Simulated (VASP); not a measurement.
# Cu2Sb (P4/nmm) in VASP: further runs

The runs below take Cu2Sb through relaxation of cell and atoms, relaxation of shape and atoms at fixed volume, with PBEsol.

Program: VASP 6.6.1. These are calculated values, not measurements. Logs are shortened: lines on timing, memory, paths and dates and some standing lists are left out, and cuts for length are marked.

### 1 The cell of the first run

The structure is tetragonal, space group P4/nmm (No. 129). Conventional cell: a = 4.001 Å, b = 4.001 Å, c = 6.104 Å, α = 90.00°, β = 90.00°, γ = 90.00°. Within 3.4 Å of Cu (site symmetry -4m2) lie 8 Cu at 2.59 to 2.83 Å and 4 Sb at 2.71 Å. Within 3.5 Å of Cu (site symmetry 4mm) lie 4 Cu at 2.59 Å and 6 Sb at 2.62 to 3.48 Å. Within 3.5 Å of Sb (site symmetry 4mm) lie 10 Cu at 2.62 to 3.48 Å.

### 2 Relaxation of cell and atoms, PBEsol

The input, INCAR:

```
SYSTEM = Cu2Sb
  PREC = Accurate
  ENCUT = 600
  EDIFF = 1E-6
  ISMEAR = 0
  SIGMA = 0.1
  LREAL = .False.
  LASPH = .True.
  NELM = 100
  ALGO = Fast
  ISIF = 3
  LWAVE = .False.
  LCHARG = .False.
  GGA = PS
  IBRION = 2
  NSW = 100
  EDIFFG = -0.005
```

The input, KPOINTS:

```
regular mesh
0
Gamma
  10 10 6
  0 0 0
```

The input, POSCAR:

```
Cu2Sb
1.0
    4.0006000000      0.0000000000      0.0000000000
    0.0000000000      4.0006000000      0.0000000000
    0.0000000000      0.0000000000      6.1043000000
Cu Sb
4 2
Direct
    0.0000000000      0.0000000000      0.0000000000
    0.5000000000      0.5000000000      0.0000000000
    0.5000000000      0.0000000000      0.2700000000
    0.0000000000      0.5000000000      0.7300000000
    0.5000000000      0.0000000000      0.7000000000
    0.0000000000      0.5000000000      0.3000000000
```

Potentials or basis: VASP PAW PBE potentials, release 64 (Cu, Sb).

On the command line:

```
cat potpaw_PBE.64/Cu/POTCAR potpaw_PBE.64/Sb/POTCAR > POTCAR
mpirun -np 1 vasp_std > vasp.out
```

OUTCAR:

```text
SYSTEM = Cu2Sb
   PREC = Accurate
   ENCUT = 600
   EDIFF = 1E-6
   ISMEAR = 0
   LREAL = .False.
   LASPH = .True.
   NELM = 100
   ISIF = 3
   GGA = PS
   IBRION = 2
   NSW = 100
   EDIFFG = -0.005

 ion  position               nearest neighbor table
   1  0.000  0.000  0.000-   3 2.59   4 2.59   4 2.59   3 2.59   5 2.71   6 2.71   6 2.71   5 2.71

   2  0.500  0.500  0.000-   3 2.59   4 2.59   3 2.59   4 2.59   5 2.71   5 2.71   6 2.71   6 2.71

   3  0.500  0.000  0.270-   1 2.59   2 2.59   2 2.59   1 2.59   5 2.62   6 2.83   6 2.83   6 2.83
                             6 2.83
   4  0.000  0.500  0.730-   1 2.59   2 2.59   1 2.59   2 2.59   6 2.62   5 2.83   5 2.83   5 2.83
                             5 2.83
   5  0.500  0.000  0.700-   3 2.62   2 2.71   1 2.71   2 2.71   1 2.71   4 2.83   4 2.83   4 2.83
                             4 2.83   6 3.74   6 3.74   6 3.74   6 3.74
   6  0.000  0.500  0.300-   4 2.62   2 2.71   1 2.71   1 2.71   2 2.71   3 2.83   3 2.83   3 2.83
                             3 2.83   5 3.74   5 3.74   5 3.74   5 3.74

  LATTYP: Found a simple tetragonal cell.
 ALAT       =     4.0006000000
 C/A-ratio  =     1.5258461231

  Lattice vectors:

 A1 = (   4.0006000000,   0.0000000000,   0.0000000000)
 A2 = (   0.0000000000,   4.0006000000,   0.0000000000)
 A3 = (   0.0000000000,   0.0000000000,   6.1043000000)

Analysis of symmetry for initial positions (statically):
=====================================================================
 Subroutine PRICEL returns:
 Original cell was already a primitive cell.

 Routine SETGRP: Setting up the symmetry group for a
 simple tetragonal supercell.

 Subroutine GETGRP returns: Found 16 space group operations
 (whereof  8 operations were pure point group operations)
 out of a pool of 16 trial point group operations.

The static configuration has the point symmetry D_2d.
 The point group associated with its full space group is D_4h.

Analysis of symmetry for dynamics (positions and initial velocities):
=====================================================================
 Subroutine PRICEL returns:
 Original cell was already a primitive cell.

 Routine SETGRP: Setting up the symmetry group for a
 simple tetragonal supercell.

 Subroutine GETGRP returns: Found 16 space group operations
 (whereof  8 operations were pure point group operations)
 out of a pool of 16 trial point group operations.

The dynamic configuration has the point symmetry D_2d.
 The point group associated with its full space group is D_4h.

 Subroutine INISYM returns: Found 16 space group operations
[... 130 lines left out ...]
   GGA     = PS    functional components
   LHFCALC =     F    Hartree Fock is set to
   AEXX    =    0.0000 exact exchange contribution
   IVDW    =     0    specifies the selected vdW correction
   LEPSILON=     F    determine dielectric tensor
   LRPA    =     F    only Hartree local field effects (RPA)
 conjugate gradient relaxation of ions
 non-spin polarized calculation
 RMM-DIIS sequential band-by-band and
 Gauss-broadening in eV      SIGMA  =   0.10
  energy-cutoff  :      600.00
  volume of cell :       97.70
 maximum number of plane-waves:      3336
 NGX is ok and might be reduce to    32
   NGX = 15   NGY = 15   NGZ = 25

--------------------------------------- Ionic step        1  -------------------------------------------

 number of electron      54.0000045 magnetization

 Free energy of the ion-electron system (eV)
  ---------------------------------------------------
  ext. energy  EPLUGINS =         0.00000000
  ---------------------------------------------------
  free energy    TOTEN  =       -26.34053940 eV

  energy without entropy =      -26.33195563  energy(sigma->0) =      -26.33624752

------------------------ aborting loop because EDIFF is reached ----------------------------------------

  FORCE on cell =-STRESS in cart. coord.  units (eV):
  Direction    XX          YY          ZZ          XY          YZ          ZX
  --------------------------------------------------------------------------------------
  -------------------------------------------------------------------------------------
  Total       -1.9667462     -1.9667462     -1.9168589      0.0000000      0.0000000      0.0000000
  in kB      -32.2531965    -32.2531965    -31.4350814      0.0000000      0.0000000      0.0000000
  external PRESSURE =     -31.9804914 kB  Pullay stress =       0.0000000 kB
[... 101 lines left out ...]
  FREE ENERGIE OF THE ION-ELECTRON SYSTEM (eV)
  ---------------------------------------------------
  free  energy   TOTEN  =       -26.3686378163 eV

  energy  without entropy=      -26.3600742175  energy(sigma->0) =      -26.36435602

[... ionic steps 4 to 24 ...]

--------------------------------------- Ionic step       25  -------------------------------------------

 number of electron      54.0000054 magnetization

------------------------ aborting loop because EDIFF is reached ----------------------------------------
[... 75 lines left out ...]
--------------------------------------- Ionic step       27  -------------------------------------------

 number of electron      54.0000054 magnetization

 Free energy of the ion-electron system (eV)
  ---------------------------------------------------
  ext. energy  EPLUGINS =         0.00000000
  ---------------------------------------------------
  free energy    TOTEN  =       -26.37355851 eV

  energy without entropy =      -26.36504460  energy(sigma->0) =      -26.36930155

 E-fermi :   8.8984     XC(G=0): -11.8358

 val. band max:        8.8867735774   @ k =   0.3000   0.2000   0.1667
 cond. band min:       8.9114213229   @ k =   0.4000   0.4000   0.0000
 fundamental gap:      0.0246477456
 Fermi energy:         8.8984280966

 k-point     1 :       0.0000    0.0000    0.0000
  band No.  band energies     occupation
      1      -3.6151      2.00000
      2      -1.1354      2.00000
      3       2.0520      2.00000
      4       4.0835      2.00000
      5       4.3483      2.00000
      6       4.3483      2.00000
[... 829 lines left out ...]
     31      13.3338      0.00000
     32      13.6188      0.00000

 [... further k-points ...]

------------------------ aborting loop because EDIFF is reached ----------------------------------------

  FORCE on cell =-STRESS in cart. coord.  units (eV):
  Direction    XX          YY          ZZ          XY          YZ          ZX
  --------------------------------------------------------------------------------------
  -------------------------------------------------------------------------------------
  Total        0.0282599      0.0282599     -0.0018037      0.0000000      0.0000000      0.0000000
  in kB        0.4770379      0.4770379     -0.0304470      0.0000000      0.0000000      0.0000000
  external PRESSURE =       0.3078763 kB  Pullay stress =       0.0000000 kB
[... 21 lines left out ...]
  FREE ENERGIE OF THE ION-ELECTRON SYSTEM (eV)
  ---------------------------------------------------
  free  energy   TOTEN  =       -26.3735585064 eV

  energy  without entropy=      -26.3650445974  energy(sigma->0) =      -26.36930155

 reached required accuracy - stopping structural energy minimisation
```

OSZICAR:

```text
N       E                     dE             d eps       ncg     rms          rms(c)
DAV:   1     0.436011347945E+03    0.43601E+03   -0.25241E+04  5376   0.256E+03
DAV:   2     0.867797677493E+01   -0.42733E+03   -0.42011E+03  5376   0.449E+02
[... 229 lines left out ...]
  26 F= -.26373542E+02 E0= -.26369276E+02  d E =-.108267E-04
       N       E                     dE             d eps       ncg     rms          rms(c)
DAV:   1    -0.263736265090E+02   -0.84918E-04   -0.22581E-03  7528   0.466E-01    0.624E-02
RMM:   2    -0.263735835483E+02    0.42961E-04   -0.32904E-04  5454   0.267E-01    0.344E-02
RMM:   3    -0.263735656040E+02    0.17944E-04   -0.88351E-05  5432   0.143E-01    0.224E-02
RMM:   4    -0.263735582899E+02    0.73142E-05   -0.37161E-05  5903   0.462E-02    0.355E-03
RMM:   5    -0.263735585064E+02   -0.21648E-06   -0.73428E-06  4592   0.242E-02
  27 F= -.26373559E+02 E0= -.26369302E+02  d E =-.169793E-04
```

Run time: 61 min. Hardware: 1 thread of Intel Xeon Platinum 8259CL at 2.50GHz (Skylake/Cascade Lake), shared host; peak memory 0.43 GiB.

What came out:

```yaml
Free_energy: -26.3736 eV
Relaxed_volume: 15.82 Å³/atom
Relaxed_cell: a = 3.959 Å, b = 3.959 Å, c = 6.054 Å, α = 90.00°, β = 90.00°, γ = 90.00°
Space_group_after_relaxing_to_0.1_Å: P4/nmm (No. 129)
Energy_gained_by_relaxing: 5.5 meV/atom
Ionic_steps: 27
Pressure_after_relaxing: 0.0 GPa
Largest_force_after_relaxing: 0.004 eV/Å
Band_gap_on_the_k_mesh: zero (bands 27 and 28 overlap by 3.70 eV)
```

Forces in eV/Å, atoms in the order of the input:
```
Cu   0.000  0.000  0.000
Cu   0.000  0.000  0.000
Cu   0.000  0.000 -0.003
Cu   0.000  0.000  0.003
Sb   0.000  0.000  0.004
Sb   0.000  0.000 -0.004
```

The path:
```tsv
step	energy change (eV)	largest force (eV/Å)	pressure (GPa)	volume (Å³)
1	0.0000	0.1881	-3.20	97.70
2	-0.0155	0.1954	3.47	93.17
3	-0.0281	0.1162	0.20	94.90
4	-0.0281	0.1193	0.14	95.01
5	-0.0280	0.1223	-0.01	95.13
6	-0.0280	0.1147	-0.17	95.07
7	-0.0297	0.0979	-0.08	95.04
8	-0.0315	0.0752	-0.11	94.99
9	-0.0327	0.0460	-0.01	94.89
10	-0.0327	0.0421	0.01	94.91
11	-0.0327	0.0399	0.03	94.90
12	-0.0329	0.0107	-0.03	94.96
13	-0.0329	0.0072	-0.15	94.99
14	-0.0329	0.0076	-0.04	94.98
15	-0.0329	0.0017	-0.08	94.99
16	-0.0330	0.0145	0.12	94.82
17	-0.0330	0.0072	0.18	94.90
18	-0.0330	0.0048	0.12	94.93
19	-0.0330	0.0022	-0.05	94.95
20	-0.0330	0.0047	0.01	94.94
21	-0.0330	0.0046	0.16	94.93
22	-0.0330	0.0040	-0.06	94.94
23	-0.0330	0.0020	0.13	94.84
24	-0.0330	0.0013	0.11	94.89
25	-0.0330	0.0020	0.01	94.91
26	-0.0330	0.0023	0.08	94.90
27	-0.0330	0.0036	0.03	94.91
```

Final structure:
```
Cu Sb
1.0
     3.95946    0.00000    0.00000
     0.00000    3.95946    0.00000
     0.00000    0.00000    6.05420
Cu Sb
4 2
Direct
  0.00000 0.00000 0.00000
  0.50000 0.50000 0.00000
  0.50000 0.00000 0.26448
  0.00000 0.50000 0.73552
  0.50000 0.00000 0.69745
  0.00000 0.50000 0.30255
```

Caveat: the PAW data sets were made with another functional, which shifts forces and pressure a little; spin-orbit coupling is left out, which moves the levels of the heavy elements.

(Continued in part 2 of 2.)

The gap in the log of VASP goes by the Fermi energy; the results here count the filled bands.